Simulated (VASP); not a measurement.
# NbN: how cutoff and mesh change the relaxed cell

Aim: test the relaxed volume of NbN against cutoff and mesh. The starting structure is a measured crystal structure from the Crystallography Open Database.

Method: Kohn-Sham DFT with plane waves and PAW; PBEsol, in VASP 6.6.1.

## (1) Set-up

It takes space group Fm-3m (No. 225, cubic). Conventional cell: a = 4.389 Å, b = 4.389 Å, c = 4.389 Å, α = 90.00°, β = 90.00°, γ = 90.00°. Nb has 6 N at 2.19 Å nearest. Nearest to N lie 6 Nb at 2.19 Å. Farther neighbours and most contacts between anions are not listed.

## (2) Reference relaxation

The input, INCAR:

```
SYSTEM = NbN
PREC = Accurate
ENCUT = 520
EDIFF = 1E-06
NELM = 100
ISMEAR = 1
SIGMA = 0.1
LREAL = .FALSE.
ALGO = Normal
GGA = PS
NBANDS = 15
LORBIT = 11
LWAVE = .FALSE.
LCHARG = .FALSE.
KPAR = 2
IBRION = 2
NSW = 50
ISIF = 3
EDIFFG = -0.01
```

The input, POSCAR:

```
NbN
1.0
    0.0000000000      2.1945000000      2.1945000000
    2.1945000000      0.0000000000      2.1945000000
    2.1945000000      2.1945000000      0.0000000000
Nb N
1 1
Direct
    0.5000000000      0.5000000000      0.5000000000
    0.0000000000      0.0000000000      0.0000000000
```

The input, KPOINTS:

```
Automatic mesh
0
Gamma
10 10 10
0 0 0
```

The projector-augmented-wave data sets are Nb_sv and N (PBE family, release 64).

On the command line:

```sh
mpirun -np 2 vasp_std
```

What it wrote:

```text
[banner, memory and clock lines left out]
running    2 mpi-ranks, on    1 nodes
 distrk:  each k-point on    1 cores,    2 groups
 distr:  one band on    1 cores,    1 groups

 POSCAR found type information on POSCAR NbN
 POSCAR found :  2 types and       2 ions
|                                                                             |
|               ----> ADVICE to this user running VASP <----                  |
|                                                                             |
|     You enforced a specific xc type in the INCAR file but a different       |
|     [... a line on the potential file left out ...]
|     I HOPE YOU KNOW WHAT YOU ARE DOING!                                     |
|                                                                             |

 LDA part: xc-table for (Slater+PW92), standard interpolation
 POSCAR, INCAR and KPOINTS ok, starting setup
 FFT: planning ... GRIDC
 FFT: planning ... GRID_SOFT
 FFT: planning ... GRID
 WAVECAR not read
 entering main loop
       N       E                     dE             d eps       ncg     rms          rms(c)
DAV:   1     0.155440581002E+03    0.15544E+03   -0.10300E+04  1418   0.128E+03
DAV:   2    -0.152485151127E+02   -0.17069E+03   -0.16397E+03  1676   0.432E+02
DAV:   3    -0.250163013368E+02   -0.97678E+01   -0.96316E+01  2527   0.848E+01
DAV:   4    -0.251642361782E+02   -0.14793E+00   -0.14767E+00  1670   0.890E+00
DAV:   5    -0.251683963808E+02   -0.41602E-02   -0.41595E-02  2089   0.137E+00    0.127E+01
DAV:   6    -0.220795237300E+02    0.30889E+01   -0.90961E+00  2134   0.323E+01    0.466E+00
DAV:   7    -0.219296800388E+02    0.14984E+00   -0.59247E-01  1732   0.812E+00    0.276E+00
DAV:   8    -0.219083034905E+02    0.21377E-01   -0.17012E-01  2101   0.423E+00    0.879E-01
DAV:   9    -0.219041525336E+02    0.41510E-02   -0.25441E-02  1899   0.187E+00    0.432E-01
DAV:  10    -0.219039431719E+02    0.20936E-03   -0.21743E-03  1713   0.604E-01    0.740E-02
DAV:  11    -0.219038995961E+02    0.43576E-04   -0.20572E-04  1866   0.130E-01    0.361E-02
DAV:  12    -0.219038986971E+02    0.89900E-06   -0.13043E-05  1841   0.393E-02    0.977E-03
DAV:  13    -0.219038986512E+02    0.45857E-07   -0.40190E-07  1267   0.657E-03
   1 F= -.21903899E+02 E0= -.21903085E+02  d E =-.219039E+02
 curvature:   0.00 expect dE= 0.000E+00 dE for cont linesearch  0.000E+00
 trial: gam= 0.00000 g(F)=  0.607E-64 g(S)=  0.814E-02 ort = 0.000E+00 (trialstep = 0.100E+01)
 search vector abs. value=  0.814E-02
 bond charge predicted
       N       E                     dE             d eps       ncg     rms          rms(c)
DAV:   1    -0.219739147577E+02   -0.70016E-01   -0.24456E+00  1984   0.210E+01    0.232E+00
DAV:   2    -0.219101858017E+02    0.63729E-01   -0.18701E-01  1814   0.571E+00    0.852E-01
DAV:   3    -0.218965107483E+02    0.13675E-01   -0.62025E-02  2262   0.221E+00    0.285E-01
DAV:   4    -0.218973680452E+02   -0.85730E-03   -0.31090E-03  2413   0.580E-01    0.261E-01
DAV:   5    -0.218982527378E+02   -0.88469E-03   -0.79318E-04  2195   0.186E-01    0.137E-01
DAV:   6    -0.218988838196E+02   -0.63108E-03   -0.14920E-03  2553   0.296E-01    0.231E-02
DAV:   7    -0.218988747593E+02    0.90603E-05   -0.33962E-05  1900   0.522E-02    0.868E-03
DAV:   8    -0.218988749991E+02   -0.23984E-06   -0.13460E-05  2248   0.252E-02    0.841E-03
DAV:   9    -0.218988744310E+02    0.56812E-06   -0.47406E-07  1176   0.866E-03
   2 F= -.21898874E+02 E0= -.21898058E+02  d E =0.502422E-02
 trial-energy change:    0.005024  1 .order    0.005047   -0.008145    0.018239
 step:   0.3098(harm=  0.3087)  dis= 0.00000  next Energy=   -21.905161 (dE=-0.126E-02)
 bond charge predicted
       N       E                     dE             d eps       ncg     rms          rms(c)
DAV:   1    -0.219412639458E+02   -0.42389E-01   -0.11686E+00  1963   0.145E+01    0.156E+00
DAV:   2    -0.219102598857E+02    0.31004E-01   -0.91727E-02  1790   0.398E+00    0.593E-01
DAV:   3    -0.219039973884E+02    0.62625E-02   -0.31701E-02  2211   0.154E+00    0.181E-01
DAV:   4    -0.219044249658E+02   -0.42758E-03   -0.15913E-03  2383   0.419E-01    0.173E-01
DAV:   5    -0.219048156731E+02   -0.39071E-03   -0.34303E-04  2149   0.126E-01    0.103E-01
DAV:   6    -0.219051459489E+02   -0.33028E-03   -0.70871E-04  2427   0.210E-01    0.125E-02
DAV:   7    -0.219051464196E+02   -0.47070E-06   -0.31646E-05  1751   0.420E-02    0.735E-03
DAV:   8    -0.219051453388E+02    0.10808E-05   -0.36555E-06  2079   0.174E-02    0.539E-03
DAV:   9    -0.219051460174E+02   -0.67863E-06   -0.22475E-07  1132   0.574E-03
   3 F= -.21905146E+02 E0= -.21904332E+02  d E =-.124737E-02
 curvature:  -0.15 expect dE=-0.195E-07 dE for cont linesearch -0.195E-07
 trial: gam=-0.00392 g(F)=  0.726E-60 g(S)=  0.126E-06 ort = 0.321E-04 (trialstep = 0.862E+00)
 search vector abs. value=  0.102E-09
 reached required accuracy - stopping structural energy minimisation
```

It took 19 s on 2 MPI ranks of AMD EPYC 7R43, shared host; peak memory 0.23 GiB.

The logs omit lines about the potential files and the build; timing stands in the text.

From OUTCAR (step 2):

```text
ion  position               nearest neighbor table
   1  0.500  0.500  0.500-   2 2.19   2 2.19   2 2.19   2 2.19   2 2.19   2 2.19
   2  0.000  0.000  0.000-   1 2.19   1 2.19   1 2.19   1 2.19   1 2.19   1 2.19

  LATTYP: Found a face centered cubic cell.
 ALAT       =     4.3890000000

 Subroutine GETGRP returns: Found 48 space group operations
 (whereof 48 operations were pure point group operations)

The static configuration has the point symmetry O_h .

 Found     47 irreducible k-points:

   k-points           NKPTS =     47   k-points in BZ     NKDIM =     47   number of bands    NBANDS=     15

   dimension x,y,z NGX =    24 NGY =   24 NGZ =   24
   dimension x,y,z NGXF=    48 NGYF=   48 NGZF=   48

   ENCUT  =  520.0 eV  38.22 Ry    6.18 a.u.   5.77  5.77  5.77*2*pi/ulx,y,z

   NELECT =      18.0000    total number of electrons

 k-points in reciprocal lattice and weights: Automatic mesh
   0.00000000  0.00000000  0.00000000       0.001
   0.10000000  0.00000000  0.00000000       0.008
   0.20000000  0.00000000  0.00000000       0.008
   0.30000000  0.00000000  0.00000000       0.008
   0.40000000  0.00000000  0.00000000       0.008
   0.50000000  0.00000000  0.00000000       0.004
   0.10000000  0.10000000  0.00000000       0.006
   0.20000000  0.10000000  0.00000000       0.024
   0.30000000  0.10000000  0.00000000       0.024
[...]
-0.30000000  0.40000000  0.20000000       0.024
  -0.30000000  0.50000000  0.20000000       0.012

 average (electrostatic) potential at core
       1 -75.7095       2 -56.2439

 E-fermi :  14.0529

 k-point     1 :       0.0000    0.0000    0.0000
  band No.  band energies     occupation
    ...
      9      11.9802      2.00000
     10      11.9802      2.00000
     11      11.9802      2.00000
     12      13.8657      2.02362
     13      13.8657      2.02362
     14      17.3358      0.00000
     15      23.3677      0.00000

 k-point     2 :       0.1000    0.0000    0.0000
  band No.  band energies     occupation
    ...
      7       9.8714      2.00000
      8       9.8714      2.00000
      9      12.3180      2.00000
     10      12.3180      2.00000
     11      12.4925      2.00000
     12      14.8271     -0.00000
     13      14.8271     -0.00000
     14      17.9064      0.00000
     15      24.0260      0.00000

 k-point     3 :       0.2000    0.0000    0.0000
  band No.  band energies     occupation
    ...
      7       8.6655      2.00000
      8       8.6655      2.00000
      9      13.0549      2.00000
     10      13.0549      2.00000
     11      13.1312      2.00000
     12      16.6921      0.00000
     13      16.6921      0.00000
     14      19.1237      0.00000
     15      25.5162      0.00000

  Total       -0.0013202     -0.0013202     -0.0013202      0.0000000      0.0000000      0.0000000
  in kB       -0.1008284     -0.1008284     -0.1008284      0.0000000      0.0000000      0.0000000
  external PRESSURE =      -0.1008284 kB  Pullay stress =       0.0000000 kB

  energy-cutoff  :      520.00
  volume of cell :       20.98
      direct lattice vectors                 reciprocal lattice vectors
     0.000000000  2.188997936  2.188997936    -0.228415017  0.228415017  0.228415017
     2.188997936  0.000000000  2.188997936     0.228415017 -0.228415017  0.228415017
     2.188997936  2.188997936  0.000000000     0.228415017  0.228415017 -0.228415017

 POSITION                                       TOTAL-FORCE (eV/Angst)
 -----------------------------------------------------------------------------------
      2.18900      2.18900      2.18900         0.000000     -0.000000      0.000000
      0.00000      0.00000      0.00000        -0.000000      0.000000     -0.000000
 -----------------------------------------------------------------------------------
    total drift:                                0.000000     -0.000000      0.000000

  FREE ENERGIE OF THE ION-ELECTRON SYSTEM (eV)
  ---------------------------------------------------
  free  energy   TOTEN  =       -21.9051460174 eV

  energy  without entropy=      -21.9027042283  energy(sigma->0) =      -21.90433209

 reached required accuracy - stopping structural energy minimisation

 total charge
# of ion       s       p       d       tot
------------------------------------------
    1        2.154   6.060   2.455  10.669
    2        1.233   2.509   0.000   3.742
--------------------------------------------------
tot          3.387   8.568   2.455  14.411

[... 3 further parts left out ...]
```

CONTCAR:

```
NbN
   1.00000000000000
     0.0000000000000000    2.1889979360715555    2.1889979360715555
     2.1889979360715555    0.0000000000000000    2.1889979360715555
     2.1889979360715555    2.1889979360715555    0.0000000000000000
  Nb              N
     1     1
Direct
     0.5000000000000000    0.5000000000000000    0.5000000000000000
     0.0000000000000000    0.0000000000000000    0.0000000000000000
```

The PAW data sets were made with PBE, which is usual practice but a small mismatch for other functionals. The run keeps the 48 symmetry operations of its start, so it cannot find a distortion of lower symmetry.

The reference relaxation ends at 10.489 Å³ an atom. Pressures at 0.985 and 1.015 times this volume, from two more relaxations that aren't shown, give a bulk modulus of 334.7 GPa.

## (3) Relaxation with a cutoff of 400 eV

Against step 2 the input has ENCUT = 400.

INCAR, as its differences from that of step 2:

```diff
@@ -2,3 +2,3 @@
 PREC = Accurate
-ENCUT = 520
+ENCUT = 400
 EDIFF = 1E-06
```

POSCAR is that of step 2.

KPOINTS is that of step 2.

On the command line:

```sh
mpirun -np 2 vasp_std
```

What it wrote:

```text
[banner, memory and clock lines left out]
running    2 mpi-ranks, on    1 nodes
[...]
[... a notice as in an earlier step ...]

 LDA part: xc-table for (Slater+PW92), standard interpolation
 POSCAR, INCAR and KPOINTS ok, starting setup
[...]
entering main loop
       N       E                     dE             d eps       ncg     rms          rms(c)
DAV:   1     0.120901798940E+03    0.12090E+03   -0.90083E+03  1418   0.104E+03
DAV:   2    -0.176134175489E+02   -0.13852E+03   -0.13359E+03  1746   0.370E+02
DAV:   3    -0.250110817179E+02   -0.73977E+01   -0.73363E+01  2503   0.687E+01
DAV:   4    -0.251390311821E+02   -0.12795E+00   -0.12784E+00  1699   0.673E+00
[...]
DAV:  11    -0.219015446812E+02    0.40896E-04   -0.11102E-04  1786   0.959E-02    0.370E-02
DAV:  12    -0.219015416322E+02    0.30490E-05   -0.95897E-06  1774   0.281E-02    0.453E-03
DAV:  13    -0.219015416309E+02    0.12908E-08   -0.31675E-07  1258   0.739E-03
   1 F= -.21901542E+02 E0= -.21900729E+02  d E =-.219015E+02
[...]
DAV:   9    -0.218652717018E+02    0.14779E-05   -0.21137E-06  1360   0.175E-02    0.238E-03
DAV:  10    -0.218652721106E+02   -0.40884E-06   -0.15246E-07  1055   0.485E-03
   2 F= -.21865272E+02 E0= -.21864450E+02  d E =0.362695E-01
 trial-energy change:    0.036270  1 .order    0.037647   -0.048528    0.123822
 step:   0.2915(harm=  0.2816)  dis= 0.00000  next Energy=   -21.908648 (dE=-0.711E-02)
[...]
N       E                     dE             d eps       ncg     rms          rms(c)
DAV:   1    -0.221390906878E+02   -0.27382E+00   -0.73869E+00  1893   0.350E+01    0.402E+00
DAV:   2    -0.219390020353E+02    0.20009E+00   -0.58247E-01  1875   0.966E+00    0.150E+00
DAV:   3    -0.219007539959E+02    0.38248E-01   -0.20506E-01  2155   0.378E+00    0.448E-01
DAV:   4    -0.219038305345E+02   -0.30765E-02   -0.10812E-02  2430   0.991E-01    0.450E-01
[...]
DAV:   8    -0.219087789534E+02    0.35632E-05   -0.11641E-05  2247   0.314E-02    0.876E-03
DAV:   9    -0.219087802916E+02   -0.13382E-05   -0.57825E-07  1283   0.818E-03    0.270E-03
DAV:  10    -0.219087803586E+02   -0.66995E-07   -0.10894E-07   971   0.408E-03
   3 F= -.21908780E+02 E0= -.21907964E+02  d E =-.723873E-02
[...]
reached required accuracy - stopping structural energy minimisation
```

The job ended after 14 s (2 MPI ranks; peak memory 0.2 GiB).

From OUTCAR (step 3):

```text
  Total       -0.0124931     -0.0124931     -0.0124931      0.0000000     -0.0000000     -0.0000000
  in kB       -0.9635372     -0.9635372     -0.9635372      0.0000000     -0.0000000     -0.0000000
  external PRESSURE =      -0.9635372 kB  Pullay stress =       0.0000000 kB

 POSITION                                       TOTAL-FORCE (eV/Angst)
 -----------------------------------------------------------------------------------
      2.18187      2.18187      2.18187         0.000000      0.000000     -0.000000
      0.00000      0.00000      0.00000        -0.000000     -0.000000      0.000000
 -----------------------------------------------------------------------------------
    total drift:                                0.000000      0.000000      0.000000

  FREE ENERGIE OF THE ION-ELECTRON SYSTEM (eV)
  ---------------------------------------------------
  free  energy   TOTEN  =       -21.9087803586 eV

  energy  without entropy=      -21.9063318005  energy(sigma->0) =      -21.90796417

[... 2 parts as in an earlier step ...]

[... 2 further parts left out ...]
[key lines of the parts left out:]
E-fermi :  14.2213
```

With a cutoff of 400 eV the cell ends at 10.387 Å³ an atom, -0.97 % from the reference; the bulk modulus is 343.4 GPa against 334.7 GPa.

## (4) Relaxation with a 6×6×6 mesh

Against step 2 the input has a 6×6×6 mesh.

INCAR, as its differences from that of step 3:

```diff
@@ -2,3 +2,3 @@
 PREC = Accurate
-ENCUT = 400
+ENCUT = 520
 EDIFF = 1E-06
```

POSCAR is that of step 3.

The input, KPOINTS:

```
Automatic mesh
0
Gamma
6 6 6
0 0 0
```

On the command line:

```sh
mpirun -np 2 vasp_std
```

What it wrote:

```text
[... set-up lines as in an earlier step ...]
 entering main loop
       N       E                     dE             d eps       ncg     rms          rms(c)
DAV:   1     0.160813109148E+03    0.16081E+03   -0.10280E+04   480   0.127E+03
DAV:   2    -0.144034537884E+02   -0.17522E+03   -0.16630E+03   606   0.441E+02
DAV:   3    -0.249603738423E+02   -0.10557E+02   -0.10260E+02   867   0.875E+01
DAV:   4    -0.250794374559E+02   -0.11906E+00   -0.11876E+00   606   0.879E+00
[...]
DAV:  10    -0.218453153972E+02    0.34343E-03   -0.25885E-03   557   0.594E-01    0.594E-02
DAV:  11    -0.218452882832E+02    0.27114E-04   -0.99805E-05   696   0.122E-01    0.298E-02
DAV:  12    -0.218452884436E+02   -0.16037E-06   -0.47851E-06   632   0.212E-02
   1 F= -.21845288E+02 E0= -.21845532E+02  d E =-.218453E+02
[...]
N       E                     dE             d eps       ncg     rms          rms(c)
DAV:   1    -0.218938601781E+02   -0.48572E-01   -0.17236E+00   662   0.176E+01    0.193E+00
[...]
DAV:   7    -0.218416389700E+02    0.35064E-05   -0.24110E-05   807   0.423E-02    0.266E-03
DAV:   8    -0.218416394625E+02   -0.49255E-06   -0.33006E-06   532   0.116E-02
   2 F= -.21841639E+02 E0= -.21841867E+02  d E =0.364898E-02
 trial-energy change:    0.003649  1 .order    0.003611   -0.005758    0.012980
 step:   0.3047(harm=  0.3073)  dis= 0.00000  next Energy=   -21.846165 (dE=-0.876E-03)
[...]
N       E                     dE             d eps       ncg     rms          rms(c)
DAV:   1    -0.218717586357E+02   -0.30120E-01   -0.83639E-01   662   0.123E+01    0.132E+00
DAV:   2    -0.218497447654E+02    0.22014E-01   -0.62648E-02   615   0.328E+00    0.492E-01
DAV:   3    -0.218452511451E+02    0.44936E-02   -0.25409E-02   748   0.145E+00    0.193E-01
DAV:   4    -0.218456612431E+02   -0.41010E-03   -0.64453E-04   659   0.223E-01    0.131E-01
DAV:   5    -0.218460069090E+02   -0.34567E-03   -0.37366E-04   784   0.117E-01    0.612E-02
DAV:   6    -0.218461347021E+02   -0.12779E-03   -0.32475E-04   885   0.153E-01    0.724E-03
DAV:   7    -0.218461349356E+02   -0.23346E-06   -0.78927E-06   638   0.257E-02
   3 F= -.21846135E+02 E0= -.21846373E+02  d E =-.846492E-03
[...]
reached required accuracy - stopping structural energy minimisation
```

It took 8.2 s on 2 MPI ranks; peak memory 0.21 GiB.

OUTCAR, selected parts (step 4):

```text
  Total        0.0001853      0.0001853      0.0001853      0.0000000     -0.0000000      0.0000000
  in kB        0.0141321      0.0141321      0.0141321      0.0000000     -0.0000000      0.0000000
  external PRESSURE =       0.0141321 kB  Pullay stress =       0.0000000 kB

 POSITION                                       TOTAL-FORCE (eV/Angst)
 -----------------------------------------------------------------------------------
      2.18995      2.18995      2.18995         0.000000      0.000000      0.000000
      0.00000      0.00000      0.00000        -0.000000     -0.000000     -0.000000
 -----------------------------------------------------------------------------------
    total drift:                                0.000000     -0.000000      0.000000

  FREE ENERGIE OF THE ION-ELECTRON SYSTEM (eV)
  ---------------------------------------------------
  free  energy   TOTEN  =       -21.8461349356 eV

  energy  without entropy=      -21.8468490655  energy(sigma->0) =      -21.84637298

[... 1 part as in an earlier step ...]

[... 3 further parts left out ...]
[key lines of the parts left out:]
E-fermi :  14.0525
```

With a 6×6×6 mesh the cell ends at 10.503 Å³ an atom, +0.13 % from the reference; the bulk modulus is 334.7 GPa against 334.7 GPa.

[end of part 1 of 2]

[Lines on the potential files, build, host, timing and source positions are cut from VASP's logs without a mark.]

[Logs are printed without paths, hosts, clocks, repeated set-up lines and the standing remarks that a program may print on its own settings, such as how far it seeks lower states.]

[Hosts, paths, dates, database ids (printed as entryN), source tags and the programs' standing remarks are cut or masked in the printed files.]
